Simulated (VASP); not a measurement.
# BaFeO3 (Pm-3m) in VASP: notebook, part 2 of 2

VASP 6.6.1. Earlier steps stand in the parts before.

### 4 Relaxation of cell and atoms, PBEsol, collinear spin, typed start

Contents of INCAR:

```
SYSTEM = BaFeO3
PREC     = Accurate       ! precision mode
ENCUT    = 600            ! plane-wave cutoff, eV
EDIFF    = 1E-7           ! SCF threshold, eV
ISMEAR   = 0              ! smearing method
SIGMA    = 0.1            ! smearing width, eV
LREAL    = .False.        ! projectors in reciprocal space
LASPH    = .True.         ! aspherical terms in the spheres
NELM     = 150            ! most SCF steps
ALGO     = Normal         ! electronic algorithm
ISIF     = 3              ! what is computed and relaxed
LWAVE    = .False.        ! write WAVECAR
LCHARG   = .False.        ! write CHGCAR
ISPIN    = 2              ! spin polarisation
MAGMOM   = 0 3.15 0.16 0.16 0.16 ! initial moments
LORBIT   = 11             ! projections on sites
LMAXMIX  = 4              ! l up to which the mixer works
GGA      = PS             ! functional
IBRION   = 2              ! ionic algorithm
NSW      = 100            ! ionic steps
EDIFFG   = -0.05          ! ionic threshold
```

Contents of KPOINTS:

```
Automatic mesh
0
Gamma
  6 6 6
  0 0 0
```

Contents of POSCAR:

```
BaFeO3
1.0
    4.0200000000      0.0000000000      0.0000000000
    0.0000000000      4.0200000000      0.0000000000
    0.0000000000      0.0000000000      4.0200000000
Ba Fe O
1 1 3
Direct
    0.0000000000      0.0000000000      0.0000000000
    0.5000000000      0.5000000000      0.5000000000
    0.5000000000      0.5000000000      0.0000000000
    0.0000000000      0.5000000000      0.5000000000
    0.5000000000      0.0000000000      0.5000000000
```

The run is started by

```sh
> cat potpaw_PBE.64/Ba_sv/POTCAR potpaw_PBE.64/Fe/POTCAR potpaw_PBE.64/O/POTCAR > POTCAR
> mpirun -np 1 vasp_std > vasp.out
```

It took 79 s on 1 thread of Intel Xeon 6975P-C (Granite Rapids), shared host; peak memory 0.25 GiB.

It converged, with:

```
Free energy                                           : -36.4518 eV
Relaxed volume                                        : 11.95 Å³/atom
Relaxed cell                                          : a = 3.909 Å, b = 3.909 Å, c = 3.909 Å, α = 90.00°, β = 90.00°, γ = 90.00°
Space group after relaxing (to 0.05 Å)                : Pm-3m (No. 221)
Energy gained by relaxing                             : 36.1 meV/atom
Ionic steps                                           : 3
Pressure after relaxing                               : 0.1 GPa
Band gap on the k mesh                                : none (metal or under the smearing width)
Net moment                                            : 3.68 μB per cell
Site moments                                          : Ba +0.02; Fe +2.93; O +0.18 μB
Valence electrons inside the program's atomic spheres : Ba 8.02; Fe 7.03; O 4.95
```

Step by step:
| step | energy change (eV) | largest force (eV/Å) | pressure (GPa) | volume (Å³) |
| --- | --- | --- | --- | --- |
| 1 | 0.0000 | 0.0000 | -10.66 | 64.96 |
| 2 | -0.1316 | 0.0000 | 6.65 | 57.17 |
| 3 | -0.1805 | 0.0000 | 0.11 | 59.74 |

Final structure:
```yaml
crystal:
  lattice:
    - [3.90920, 0.00000, 0.00000]
    - [0.00000, 3.90920, 0.00000]
    - [0.00000, 0.00000, 3.90920]
  atoms:
    - { symbol: Ba, position: [0.00000, 0.00000, 0.00000] }
    - { symbol: Fe, position: [0.50000, 0.50000, 0.50000] }
    - { symbol: O, position: [0.50000, 0.50000, 0.00000] }
    - { symbol: O, position: [0.00000, 0.50000, 0.50000] }
    - { symbol: O, position: [0.50000, 0.00000, 0.50000] }
```

Levels at points of the mesh, in eV from the Fermi level:
Spin up:
| k point | band 17 | band 18 | band 19 | band 20 | band 21 | band 22 | band 23 | band 24 |
| --- | --- | --- | --- | --- | --- | --- | --- | --- |
| (0.00, 0.00, 0.00) | -1.99 | -1.99 | -0.92 | -0.92 | -0.92 | 4.57 | 4.57 | 6.82 |
| (0.50, 0.00, 0.00) | -1.75 | -1.75 | -0.86 | -0.86 | 0.20 | 6.72 | 7.43 | 8.13 |
| (0.50, 0.50, 0.00) | -1.34 | -1.34 | -1.25 | -0.95 | 2.34 | 7.70 | 7.93 | 9.71 |
| (0.50, 0.50, 0.50) | -0.64 | -0.64 | -0.64 | 2.35 | 2.35 | 6.40 | 6.40 | 6.40 |
Spin down:
```csv
k point,band 14,band 15,band 16,band 17,band 18,band 19
"(0.00, 0.00, 0.00)",-0.60,-0.60,-0.60,-0.56,-0.56,-0.56
"(0.50, 0.00, 0.00)",-2.50,-1.43,-1.43,-0.53,0.45,1.04
"(0.50, 0.50, 0.00)",-1.23,-1.23,-0.48,0.92,0.92,1.06
"(0.50, 0.50, 0.50)",-0.38,-0.38,-0.38,1.46,1.46,1.46
```

Caveat: the PAW data sets were made with another functional, which shifts forces and pressure a little; a cell with one magnetic atom can't hold antiferromagnetic order, which such compounds often take; semilocal functionals often make such compounds metallic where correlation or magnetic order opens a gap, which also shifts bond lengths; the relaxation stopped at a loose force limit of 0.05 eV/Å, so its end isn't a converged minimum.

### 5 Relaxation of cell and atoms, PBEsol, collinear spin, typed start

This run uses another cell than the first one, of 11.72 Å³/atom, 0.902 times its volume.

Contents of INCAR:

```
PREC     = Accurate       # precision mode
ENCUT    = 600            # plane-wave cutoff, eV
EDIFF    = 1E-6           # SCF threshold, eV
ISMEAR   = 0              # smearing method
SIGMA    = 0.1            # smearing width, eV
LREAL    = F              # projectors in reciprocal space
LASPH    = T              # aspherical terms in the spheres
NELM     = 150            # most SCF steps
ALGO     = Normal         # electronic algorithm
ISIF     = 3              # what is computed and relaxed
LWAVE    = F              # write WAVECAR
LCHARG   = F              # write CHGCAR
ISPIN    = 2              # spin polarisation
MAGMOM   = 0 2.92 0.19 0.19 0.19 # initial moments
LORBIT   = 11             # projections on sites
LMAXMIX  = 4              # l up to which the mixer works
GGA      = PS             # functional
IBRION   = 2              # ionic algorithm
NSW      = 100            # ionic steps
EDIFFG   = -0.005         # ionic threshold
```

Contents of KPOINTS:

```
Automatic mesh
0
Gamma
  10 10 10
```

POSCAR, as its differences from that of step 4:

```diff
@@ -2,5 +2,5 @@
 1.0
-    4.0200000000      0.0000000000      0.0000000000
-    0.0000000000      4.0200000000      0.0000000000
-    0.0000000000      0.0000000000      4.0200000000
+    3.8846583513      0.0000000000      0.0000000000
+    0.0000000000      3.8846583513      0.0000000000
+    0.0000000000      0.0000000000      3.8846583513
 Ba Fe O
```

The run is started by

```sh
> cat potpaw_PBE.64/Ba_sv/POTCAR potpaw_PBE.64/Fe/POTCAR potpaw_PBE.64/O/POTCAR > POTCAR
> mpirun -np 1 vasp_std > vasp.out
```

Run time: 2.8 min. Hardware: 1 thread of Intel Xeon 6975P-C (Granite Rapids), shared host; peak memory 0.33 GiB.

The run converged. Its results:

| Item | Value |
| --- | --- |
| Free energy | -36.4931 eV |
| Relaxed volume | 11.90 Å³/atom |
| Relaxed cell | a = 3.904 Å, b = 3.904 Å, c = 3.904 Å, α = 90.00°, β = 90.00°, γ = 90.00° |
| Space group after relaxing (to 0.05 Å) | Pm-3m (No. 221) |
| Energy gained by relaxing | 1.3 meV/atom |
| Ionic steps | 3 |
| Pressure after relaxing | 0.0 GPa |
| Band gap on the k mesh | none (metal or under the smearing width) |
| Net moment | 3.49 μB per cell |
| Site moments | Ba +0.02; Fe +2.81; O +0.16 μB |
| Valence electrons inside the program's atomic spheres | Ba 8.02; Fe 7.04; O 4.95 |

The path:
```tsv
step	energy change (eV)	largest force (eV/Å)	pressure (GPa)	volume (Å³)
1	0.0000	0.0000	2.28	58.62
2	-0.0036	0.0000	-1.59	60.05
3	-0.0064	0.0000	-0.05	59.50
```

Final structure:
```
Ba Fe O
1.0
     3.90387    0.00000    0.00000
     0.00000    3.90387    0.00000
     0.00000    0.00000    3.90387
Ba Fe O
1 1 3
Direct
  0.00000 0.00000 0.00000
  0.50000 0.50000 0.50000
  0.50000 0.50000 0.00000
  0.00000 0.50000 0.50000
  0.50000 0.00000 0.50000
```

Levels at points of the mesh, in eV from the Fermi level:
Spin up:
```
           k point  band 16  band 17  band 18  band 19  band 20  band 21  band 22  band 23  band 24
(0.00, 0.00, 0.00)    -1.96    -1.96    -1.96    -0.87    -0.87    -0.87     4.62     4.62     6.93
(0.50, 0.00, 0.00)    -2.21    -1.71    -1.71    -0.77    -0.77     0.32     6.78     7.49     8.18
(0.50, 0.50, 0.00)    -1.44    -1.24    -1.24    -1.11    -0.91     2.46     7.77     7.99     9.78
(0.50, 0.50, 0.50)    -0.81    -0.54    -0.54    -0.54     2.47     2.47     6.46     6.46     6.46
```
Spin down:
```tsv
k point	band 12	band 13	band 14	band 15	band 16	band 17	band 18	band 19	band 20	band 21
(0.00, 0.00, 0.00)	-1.56	-1.56	-0.58	-0.58	-0.58	-0.56	-0.56	-0.56	0.47	0.47
(0.50, 0.00, 0.00)	-2.52	-2.51	-2.49	-1.43	-1.43	-0.51	0.48	1.06	1.06	2.32
(0.50, 0.50, 0.00)	-3.46	-3.37	-1.22	-1.22	-0.48	0.94	0.94	1.09	1.24	4.14
(0.50, 0.50, 0.50)	-2.91	-2.91	-0.38	-0.38	-0.38	1.49	1.49	1.49	4.15	4.15
```

Caveat: the PAW data sets were made with another functional, which shifts forces and pressure a little; a cell with one magnetic atom can't hold antiferromagnetic order, which such compounds often take; semilocal functionals often make such compounds metallic where correlation or magnetic order opens a gap, which also shifts bond lengths. Spin-orbit coupling is left out, which matters for the levels of Ba.

### 6 Summary

```csv
task,cell,k mesh,cutoff (eV),mesh quality,gap on the mesh (eV),pressure (GPa),moment (μB),relaxed volume (Å³/atom)
single point,"Pm-3m, 12.99 Å³/atom",4 × 4 × 4,520,coarse,none,-11.6,3.56,-
single point,"Pm-3m, 11.72 Å³/atom",6 × 6 × 6,520,not flagged,none,2.6,3.48,-
relaxation of cell and atoms,relaxed,6 × 6 × 6,600,not flagged,none,0.1,3.68,11.95
relaxation of cell and atoms,relaxed,10 × 10 × 10,600,not flagged,none,0.0,3.49,11.90
```

Alike in all rows: level PBEsol; potentials or basis VASP PAW PBE potentials, release 64 (Ba_sv, Fe, O); spin collinear, typed start; smearing gaussian 0.1 eV.

Caveats: some runs use coarse meshes; the PAW data sets were made with another functional, which shifts forces and pressure a little; a cell with one magnetic atom can't hold antiferromagnetic order, which such compounds often take; semilocal functionals often make such compounds metallic where correlation or magnetic order opens a gap, which also shifts bond lengths; the relaxation stopped at a loose force limit of 0.05 eV/Å, so its end isn't a converged minimum (some runs).

Total energies depend on the potentials used, so only differences within one code and one set of settings carry meaning.
